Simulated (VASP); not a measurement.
# ZrHg (P4/mmm) in VASP: further runs, part 2 of 2

VASP 6.6.1. The steps go on from the part before.

### Step 4. Electric field gradients, PBEsol (21.06 Å³/atom)

This run uses another cell than the first one, of 21.06 Å³/atom.

File INCAR:

```
SYSTEM = ZrHg
  PREC = Accurate
  ENCUT = 520
  EDIFF = 1E-8
  ISMEAR = -1
  SIGMA = 0.03
  LREAL = .False.
  LASPH = .True.
  NELM = 80
  ALGO = Normal
  ISIF = 2
  LWAVE = .False.
  LCHARG = .False.
  GGA = PS
  LEFG = .True.
  NBANDS = 19
```

File KPOINTS:

```
Automatic mesh
0
Gamma
  13 13 10
  0 0 0
```

File POSCAR:

```
ZrHg
1.0
    3.1678416670      0.0000000000      0.0000000000
    0.0000000000      3.1678416670      0.0000000000
    0.0000000000      0.0000000000      4.1976166989
Zr Hg
1 1
Direct
    0.5000000000      0.5000000000      0.5000000000
    0.0000000000      0.0000000000      0.0000000000
```

Potentials or basis: VASP PAW PBE potentials, release 64 (Zr_sv, Hg).

Run with:

```
cat potpaw_PBE.64/Zr_sv/POTCAR potpaw_PBE.64/Hg/POTCAR > POTCAR
mpirun -np 1 vasp_std > vasp.out
```

OUTCAR:

```text
SYSTEM = ZrHg
   PREC = Accurate
   ENCUT = 520
   EDIFF = 1E-8
   ISMEAR = -1
   LREAL = .False.
   LASPH = .True.
   NELM = 80
   ISIF = 2
   GGA = PS

 ion  position               nearest neighbor table
   1  0.500  0.500  0.500-   2 3.07   2 3.07   2 3.07   2 3.07   2 3.07   2 3.07   2 3.07   2 3.07

   2  0.000  0.000  0.000-   1 3.07   1 3.07   1 3.07   1 3.07   1 3.07   1 3.07   1 3.07   1 3.07

  LATTYP: Found a simple tetragonal cell.
 ALAT       =     3.1678416670
 C/A-ratio  =     1.3250714967

  Lattice vectors:

 A1 = (   3.1678416670,   0.0000000000,   0.0000000000)
 A2 = (   0.0000000000,   3.1678416670,   0.0000000000)
 A3 = (   0.0000000000,   0.0000000000,   4.1976166989)

Analysis of symmetry for initial positions (statically):
=====================================================================
 Subroutine PRICEL returns:
 Original cell was already a primitive cell.

 Routine SETGRP: Setting up the symmetry group for a
 simple tetragonal supercell.
[... 718 lines left out ...]
      direct lattice vectors                 reciprocal lattice vectors
     3.167841667  0.000000000  0.000000000     0.315672343  0.000000000  0.000000000
     0.000000000  3.167841667  0.000000000     0.000000000  0.315672343  0.000000000
     0.000000000  0.000000000  4.197616699     0.000000000  0.000000000  0.238230423

 POSITION                                       TOTAL-FORCE (eV/Angst)
 -----------------------------------------------------------------------------------
      1.58392      1.58392      2.09881         0.000000      0.000000      0.000000
      0.00000      0.00000      0.00000         0.000000      0.000000      0.000000
 -----------------------------------------------------------------------------------
    total drift:                                0.000000      0.000000     -0.000000

  FREE ENERGIE OF THE ION-ELECTRON SYSTEM (eV)
  ---------------------------------------------------
  free  energy   TOTEN  =       -10.2438950876 eV

  energy  without entropy=      -10.2370846036  energy(sigma->0) =      -10.24048985

 Electric field gradients (V/A^2)
---------------------------------------------------------------------
 ion       V_xx      V_yy      V_zz      V_xy      V_xz      V_yz
---------------------------------------------------------------------
   1     -14.578   -14.578    29.155    -0.000    -0.000     0.000
   2     126.073   126.073  -252.146     0.000    -0.000    -0.000
---------------------------------------------------------------------

 Electric field gradients after diagonalization (V/A^2)
 (convention: |V_zz| > |V_xx| > |V_yy|)
----------------------------------------------------------------------
 ion       V_xx      V_yy      V_zz     asymmetry (V_yy - V_xx)/ V_zz
----------------------------------------------------------------------
   1     -14.578   -14.578    29.155       0.000
   2     126.073   126.073  -252.146       0.000
----------------------------------------------------------------------

           NMR quadrupolar parameters

 Cq : quadrupolar parameter    Cq=e*Q*V_zz/h
 eta: asymmetry parameters     (V_yy - V_xx)/ V_zz
 Q  : nuclear electric quadrupole moment in mb (millibarn)
----------------------------------------------------------------------
 ion       Cq(MHz)       eta       Q (mb)
----------------------------------------------------------------------
   1       0.070       0.000       1.000
   2      -0.610       0.000       1.000
----------------------------------------------------------------------
```

stdout:

```text
POSCAR found type information on POSCAR ZrHg
 POSCAR found :  2 types and       2 ions
 scaLAPACK will be used
 -----------------------------------------------------------------------------
|                                                                             |
|                                                                             |
|     You enforced a specific xc type in the INCAR file but a different       |
|     I HOPE YOU KNOW WHAT YOU ARE DOING!                                     |
|                                                                             |
 -----------------------------------------------------------------------------

 LDA part: xc-table for (Slater+PW92), standard interpolation
 POSCAR, INCAR and KPOINTS ok, starting setup
 FFT: planning ... GRIDC
 FFT: planning ... GRID_SOFT
 FFT: planning ... GRID
 WAVECAR not read
 entering main loop
ion   1

ion   2
```

Wall time 36 s (1 thread of Intel Xeon 8481C, shared host); peak memory 0.26 GiB.

Results:

| Item | Value |
| --- | --- |
| Free energy | -10.2439 eV |
| Pressure | -2.5 GPa |
| Band gap on the k mesh | zero (bands 12 and 13 overlap by 1.34 eV) |
| Largest electric field gradient by atom | Zr +29.2; Hg -252.1 V/Å² |

Levels at points of the mesh, in eV from the Fermi level:
```csv
k point,band 9,band 10,band 11,band 12,band 13,band 14,band 15,band 16
"(0.00, 0.00, 0.00)",-7.02,-6.61,-0.76,-0.51,1.65,3.27,3.27,4.22
"(0.00, 0.00, 0.50)",-6.59,-6.17,-4.41,-1.10,1.37,1.87,1.87,4.11
```

Electric field gradients, principal values (V/Å²):
| atom | least | middle | greatest (by size) |
| --- | --- | --- | --- |
| 1 Zr | -14.578 | -14.578 | 29.155 |
| 2 Hg | 126.073 | 126.073 | -252.146 |

Caveat: without QUAD_EFG the Cq values of the log hold for a quadrupole moment of 1 mb, not for the nuclei; the PAW data sets were made with another functional, which shifts forces and pressure a little; spin-orbit coupling is left out, which moves the levels of the heavy elements.

### Step 5. The runs side by side

```csv
cell,gap on the mesh (eV),pressure (GPa)
"a = 3.104, b = 3.104, c = 4.114 Å, 2 atoms",none,5.0
"a = 3.136, b = 3.136, c = 4.156 Å, 2 atoms",none,0.9
"a = 3.168, b = 3.168, c = 4.198 Å, 2 atoms",none,-2.5
```

Alike in all rows: task electric field gradients; level PBEsol; potentials or basis VASP PAW PBE potentials, release 64 (Zr_sv, Hg); no spin polarisation; k mesh 13 × 13 × 10; cutoff (eV) 520; smearing fermi-dirac 0.03 eV.

Caveats: the PAW data sets were made with another functional, which shifts forces and pressure a little; spin-orbit coupling is left out, which moves the levels of the heavy elements; the cell stands under pressure (at least some runs).

Absolute energies hang on the potentials; compare differences alone.
